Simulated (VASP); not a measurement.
**The defect V_F in a supercell of BaLiF3 (Pm-3m)**

Wanted: what the defect V_F costs in BaLiF3 (Pm-3m) and how the lattice relaxes round it. The start is a computed cell from the Materials Project.

Calculated with VASP 6.6.1; PBEsol; plane waves and PAW (Ba_sv, Li, F), in the first sound run; inputs show where later runs differ.

### Step 1. The host crystal

The structure is cubic, space group Pm-3m (No. 221). The conventional cell has a = 3.989 Å, b = 3.989 Å, c = 3.989 Å, α = 90.00°, β = 90.00°, γ = 90.00°. Nearest to Ba lie 12 F at 2.82 Å. Li has 6 F at 1.99 Å nearest. F has 2 Li at 1.99 Å and 4 Ba at 2.82 Å nearest. Farther neighbours and most contacts between anions are not listed.

Coordinates:

```xyz
5
Lattice="3.9886 0.0000 0.0000 0.0000 3.9886 0.0000 0.0000 0.0000 3.9886" Properties=species:S:1:pos:R:3 pbc="T T T"
Ba    0.0000    0.0000    0.0000
Li    1.9943    1.9943    1.9943
F     0.0000    1.9943    1.9943
F     1.9943    1.9943    0.0000
F     1.9943    0.0000    1.9943
```

### Step 2. The host at zero pressure

The later steps need the crystal at this functional's own lattice; a raised cutoff keeps the stress reliable while the cell changes.

INCAR reads:

```
SYSTEM = BaLiF3
PREC = Accurate
ENCUT = 520
EDIFF = 1E-06
NELM = 120
ISMEAR = 0
SIGMA = 0.05
LREAL = .FALSE.
ALGO = Normal
GGA = PS
NBANDS = 22
LORBIT = 11
LWAVE = .FALSE.
LCHARG = .FALSE.
IBRION = 2
NSW = 40
ISIF = 3
EDIFFG = -0.02
POTIM = 0.4
```

POSCAR reads:

```
BaLiF3
1.0
    3.9885816000      0.0000000000      0.0000000000
    0.0000000000      3.9885816000      0.0000000000
    0.0000000000      0.0000000000      3.9885816000
Ba Li F
1 1 3
Direct
    0.0000000000      0.0000000000      0.0000000000
    0.5000000000      0.5000000000      0.5000000000
    0.0000000000      0.5000000000      0.5000000000
    0.5000000000      0.5000000000      0.0000000000
    0.5000000000      0.0000000000      0.5000000000
```

KPOINTS reads:

```
Automatic mesh
0
Gamma
4 4 4
0 0 0
```

PAW data sets: Ba_sv, Li and F (PBE family, release 64).

On the command line:

```
$ export OMP_NUM_THREADS=5
$ mpirun -np 1 vasp_std
```

The program printed:

```text
[banner, memory and clock lines left out]
running    1 mpi-ranks, on    1 nodes
 distrk:  each k-point on    1 cores,    1 groups
 distr:  one band on    1 cores,    1 groups
 Offloading initialized ...    1 GPUs detected
 POSCAR found type information on POSCAR BaLiF
 POSCAR found :  3 types and       5 ions
|                                                                             |
|               ----> ADVICE to this user running VASP <----                  |
|                                                                             |
|     You enforced a specific xc type in the INCAR file but a different       |
|     [... a line on the potential file left out ...]
|     I HOPE YOU KNOW WHAT YOU ARE DOING!                                     |
|                                                                             |

 LDA part: xc-table for (Slater+PW92), standard interpolation
 POSCAR, INCAR and KPOINTS ok, starting setup
 FFT: planning ... GRIDC
 FFT: planning ... GRID_SOFT
 FFT: planning ... GRID
 WAVECAR not read
 entering main loop
       N       E                     dE             d eps       ncg     rms          rms(c)
DAV:   1     0.204322067815E+03    0.20432E+03   -0.17988E+04   440   0.140E+03
DAV:   2    -0.184325292517E+02   -0.22275E+03   -0.21249E+03   622   0.310E+02
DAV:   3    -0.291415685661E+02   -0.10709E+02   -0.10638E+02   544   0.653E+01
DAV:   4    -0.292907028577E+02   -0.14913E+00   -0.14911E+00   524   0.812E+00
DAV:   5    -0.292939037319E+02   -0.32009E-02   -0.32005E-02   546   0.873E-01    0.828E+00
DAV:   6    -0.275625745473E+02    0.17313E+01   -0.62607E+00   476   0.205E+01    0.412E+00
DAV:   7    -0.275201425951E+02    0.42432E-01   -0.33205E-01   546   0.372E+00    0.215E+00
DAV:   8    -0.274948086720E+02    0.25334E-01   -0.82961E-02   518   0.261E+00    0.319E-01
DAV:   9    -0.274949071696E+02   -0.98498E-04   -0.15060E-02   552   0.872E-01    0.132E-01
DAV:  10    -0.274950198120E+02   -0.11264E-03   -0.20378E-03   512   0.348E-01    0.342E-02
DAV:  11    -0.274949997084E+02    0.20104E-04   -0.82333E-05   534   0.712E-02    0.168E-02
DAV:  12    -0.274950005242E+02   -0.81579E-06   -0.12259E-05   516   0.246E-02    0.285E-03
DAV:  13    -0.274950007576E+02   -0.23337E-06   -0.58811E-07   364   0.505E-03
   1 F= -.27495001E+02 E0= -.27495001E+02  d E =-.274950E+02
 curvature:   0.00 expect dE= 0.000E+00 dE for cont linesearch  0.000E+00
 trial: gam= 0.00000 g(F)=  0.000E+00 g(S)=  0.223E-02 ort = 0.000E+00 (trialstep = 0.100E+01)
 search vector abs. value=  0.223E-02
 bond charge predicted
       N       E                     dE             d eps       ncg     rms          rms(c)
DAV:   1    -0.275123890300E+02   -0.17389E-01   -0.31377E-01   488   0.454E+00    0.102E+00
DAV:   2    -0.274974388403E+02    0.14950E-01   -0.67760E-02   494   0.186E+00    0.161E-01
DAV:   3    -0.274965909631E+02    0.84788E-03   -0.15690E-03   498   0.313E-01    0.874E-02
DAV:   4    -0.274963566746E+02    0.23429E-03   -0.98054E-04   616   0.178E-01    0.257E-02
DAV:   5    -0.274963671263E+02   -0.10452E-04   -0.38484E-05   540   0.338E-02    0.156E-02
DAV:   6    -0.274963796977E+02   -0.12571E-04   -0.90774E-06   544   0.228E-02    0.438E-03
DAV:   7    -0.274963789440E+02    0.75375E-06   -0.70514E-07   324   0.648E-03
   2 F= -.27496379E+02 E0= -.27496379E+02  d E =-.137819E-02
 trial-energy change:   -0.001378  1 .order   -0.001395   -0.002229   -0.000561
 step:   1.3657(harm=  1.3361)  dis= 0.00000  next Energy=   -27.496481 (dE=-0.148E-02)
 reached required accuracy - stopping structural energy minimisation
```

Elapsed: 8.8 s, on 1 × NVIDIA H100 80GB HBM3, 81559 MiB with 1 MPI rank of AMD EPYC 7R13 (Zen 3), card shared with another run, shared host; peak memory 1.7 GiB.

The logs omit lines about the potential files and the build; timing stands in the text.

From OUTCAR (step 2):

```text
ion  position               nearest neighbor table
   1  0.000  0.000  0.000-   3 2.82   4 2.82   5 2.82   3 2.82   5 2.82   3 2.82   4 2.82   3 2.82
                             4 2.82   5 2.82   5 2.82   4 2.82   2 3.45   2 3.45   2 3.45   2 3.45
   2  0.500  0.500  0.500-   3 1.99   4 1.99   5 1.99   4 1.99   5 1.99   3 1.99   1 3.45   1 3.45
                             1 3.45   1 3.45   1 3.45   1 3.45   1 3.45   1 3.45
   3  0.000  0.500  0.500-   2 1.99   2 1.99   1 2.82   1 2.82   1 2.82   1 2.82
   4  0.500  0.500  0.000-   2 1.99   2 1.99   1 2.82   1 2.82   1 2.82   1 2.82
   5  0.500  0.000  0.500-   2 1.99   2 1.99   1 2.82   1 2.82   1 2.82   1 2.82

  LATTYP: Found a simple cubic cell.
 ALAT       =     3.9885816000

 Subroutine GETGRP returns: Found 48 space group operations
 (whereof 48 operations were pure point group operations)

The static configuration has the point symmetry O_h .

 Found     10 irreducible k-points:

   k-points           NKPTS =     10   k-points in BZ     NKDIM =     10   number of bands    NBANDS=     22

   dimension x,y,z NGX =    30 NGY =   30 NGZ =   30
   dimension x,y,z NGXF=    60 NGYF=   60 NGZF=   60

   ENCUT  =  520.0 eV  38.22 Ry    6.18 a.u.   7.42  7.42  7.42*2*pi/ulx,y,z

   NELECT =      32.0000    total number of electrons

 k-points in reciprocal lattice and weights: Automatic mesh
   0.00000000  0.00000000  0.00000000       0.016
   0.25000000  0.00000000  0.00000000       0.094
   0.50000000  0.00000000  0.00000000       0.047
   0.25000000  0.25000000  0.00000000       0.188
   0.50000000  0.25000000  0.00000000       0.188
   0.50000000  0.50000000  0.00000000       0.047
   0.25000000  0.25000000  0.25000000       0.125
   0.50000000  0.25000000  0.25000000       0.188
   0.50000000  0.50000000  0.25000000       0.094
   0.50000000  0.50000000  0.50000000       0.016

 average (electrostatic) potential at core
       1 -35.9352       2 -25.3073       3 -76.2863       4 -76.2863       5 -76.2863

 E-fermi :  -0.3309

 k-point     1 :       0.0000    0.0000    0.0000
  band No.  band energies     occupation
    ...
     12      -1.4901      2.00000
     13      -1.4901      2.00000
     14      -0.6585      2.00000
     15      -0.6585      2.00000
     16      -0.6585      2.00000
     17       5.8571      0.00000
     18       5.8571      0.00000
     19       7.3558      0.00000
     20       9.1552      0.00000
     21       9.1552      0.00000
    ...

 k-point     2 :       0.2500    0.0000    0.0000
  band No.  band energies     occupation
    ...
     12      -1.5669      2.00000
     13      -1.5669      2.00000
     14      -1.1582      2.00000
     15      -0.8406      2.00000
     16      -0.8406      2.00000
     17       6.5748      0.00000
     18       6.8650      0.00000
     19       8.7021      0.00000
     20       9.3570      0.00000
     21       9.6376      0.00000
    ...

 k-point     3 :       0.5000    0.0000    0.0000
  band No.  band energies     occupation
    ...
     12      -1.7434      2.00000
     13      -1.4346      2.00000
     14      -1.4346      2.00000
     15      -1.1314      2.00000
     16      -1.1314      2.00000
     17       7.3356      0.00000
     18       7.8724      0.00000
     19       9.5866      0.00000
     20      10.0864      0.00000
     21      10.0864      0.00000
    ...

  Total       -0.0780357     -0.0780357     -0.0780357     -0.0000000      0.0000000     -0.0000000
  in kB       -1.9845951     -1.9845951     -1.9845951     -0.0000000      0.0000000     -0.0000000
  external PRESSURE =      -1.9845951 kB  Pullay stress =       0.0000000 kB

  energy-cutoff  :      520.00
  volume of cell :       63.00
      direct lattice vectors                 reciprocal lattice vectors
     3.979030273 -0.000000000  0.000000000     0.251317515 -0.000000000  0.000000000
     0.000000000  3.979030273  0.000000000     0.000000000  0.251317515 -0.000000000
    -0.000000000  0.000000000  3.979030273    -0.000000000 -0.000000000  0.251317515

 POSITION                                       TOTAL-FORCE (eV/Angst)
 -----------------------------------------------------------------------------------
      0.00000      0.00000      0.00000        -0.000000      0.000000      0.000000
      1.98952      1.98952      1.98952        -0.000000      0.000000      0.000000
      0.00000      1.98952      1.98952         0.000000      0.000000      0.000000
      1.98952      1.98952      0.00000        -0.000000      0.000000      0.000000
      1.98952     -0.00000      1.98952        -0.000000      0.000000      0.000000
 -----------------------------------------------------------------------------------
    total drift:                                0.000000      0.000000     -0.000000

  FREE ENERGIE OF THE ION-ELECTRON SYSTEM (eV)
  ---------------------------------------------------
  free  energy   TOTEN  =       -27.4963789440 eV

  energy  without entropy=      -27.4963789440  energy(sigma->0) =      -27.49637894

 reached required accuracy - stopping structural energy minimisation

 total charge
# of ion       s       p       d       tot
------------------------------------------
    1        1.991   5.631   0.225   7.847
    2        0.095   0.207   0.000   0.302
    3        1.730   4.365   0.000   6.095
    4        1.730   4.365   0.000   6.095
    5        1.730   4.365   0.000   6.095
--------------------------------------------------
tot          7.276  18.932   0.225  26.433

[... 3 further parts left out ...]
```

CONTCAR:

```
BaLiF3
    1.000000000000000
     3.9790302726274152   -0.0000000000000000    0.0000000000000000
     0.0000000000000000    3.9790302726274152    0.0000000000000000
    -0.0000000000000000    0.0000000000000000    3.9790302726274152
  Ba              Li              F
     1     1     3
Direct
     0.0000000000000000    0.0000000000000000    0.0000000000000000
     0.5000000000000000    0.5000000000000000    0.5000000000000000
     0.0000000000000000    0.5000000000000000    0.5000000000000000
     0.5000000000000000    0.5000000000000000    0.0000000000000000
     0.5000000000000000    0.0000000000000000    0.5000000000000000
```

The gap is read on the k-mesh alone, so it is an upper bound where the band edges lie off the mesh. Harder data sets than Ba_sv exist (the GW ones), and pressures, volumes and forces can shift noticeably with them. The PAW data sets were made with PBE, which is usual practice but a small mismatch for other functionals. The run keeps the 48 symmetry operations of its start, so it cannot find a distortion of lower symmetry.

Relaxation path:

| step | energy less that of the first step (eV) | largest force (eV/Å) | pressure (GPa) | volume (Å³) |
| --- | --- | --- | --- | --- |
| 1 | 0.0000 | 0.0000 | -0.78 | 63.45 |
| 2 | -0.0014 | 0.0000 | -0.20 | 63.00 |

| conventional cell, symmetrised | before | after | change |
| --- | --- | --- | --- |
| a (Å) | 3.989 | 3.979 | -0.2 % |
| b (Å) | 3.989 | 3.979 | -0.2 % |
| c (Å) | 3.989 | 3.979 | -0.2 % |
| volume (Å³/atom) | 12.69 | 12.60 | -0.7 % |

The relaxed structure:

```xyz
5
Lattice="3.9790 0.0000 0.0000 0.0000 3.9790 0.0000 0.0000 0.0000 3.9790" Properties=species:S:1:pos:R:3 pbc="T T T"
Ba    0.0000    0.0000    0.0000
Li    1.9895    1.9895    1.9895
F     0.0000    1.9895    1.9895
F     1.9895    1.9895    0.0000
F     1.9895    0.0000    1.9895
```

A gap read on the k-mesh alone can miss the band edges.

Numbers from this step:

| Property | Result |
| --- | --- |
| electronic cycles | 20 |
| electrons | 32 |
| free energy (TOTEN) | -27.50 eV |
| Fermi energy | -0.3309 eV |
| labelled metallic, from the levels on this mesh | no |
| gap on the k-mesh | 6.516 eV |
| least direct gap on the k-mesh | 6.516 eV |

The run ended after 2 ionic steps, 0.001 eV below its first step, once forces and stress met EDIFFG = -0.02.

(Part 1 of 10 ends here.)

[Lines on the potential files, build, host, timing and source positions are cut from VASP's logs without a mark.]

[Logs are printed without paths, hosts, clocks, repeated set-up lines and the standing remarks that a program may print on its own settings, such as how far it seeks lower states.]

[Hosts, paths, dates, database ids (printed as entryN), source tags and the programs' standing remarks are cut or masked in the printed files.]

[In band tables of VASP the shares of atoms and orbitals are scaled to a sum of 1 inside the atoms' spheres.]

[Runs that stopped without an error message from VASP are left out.]
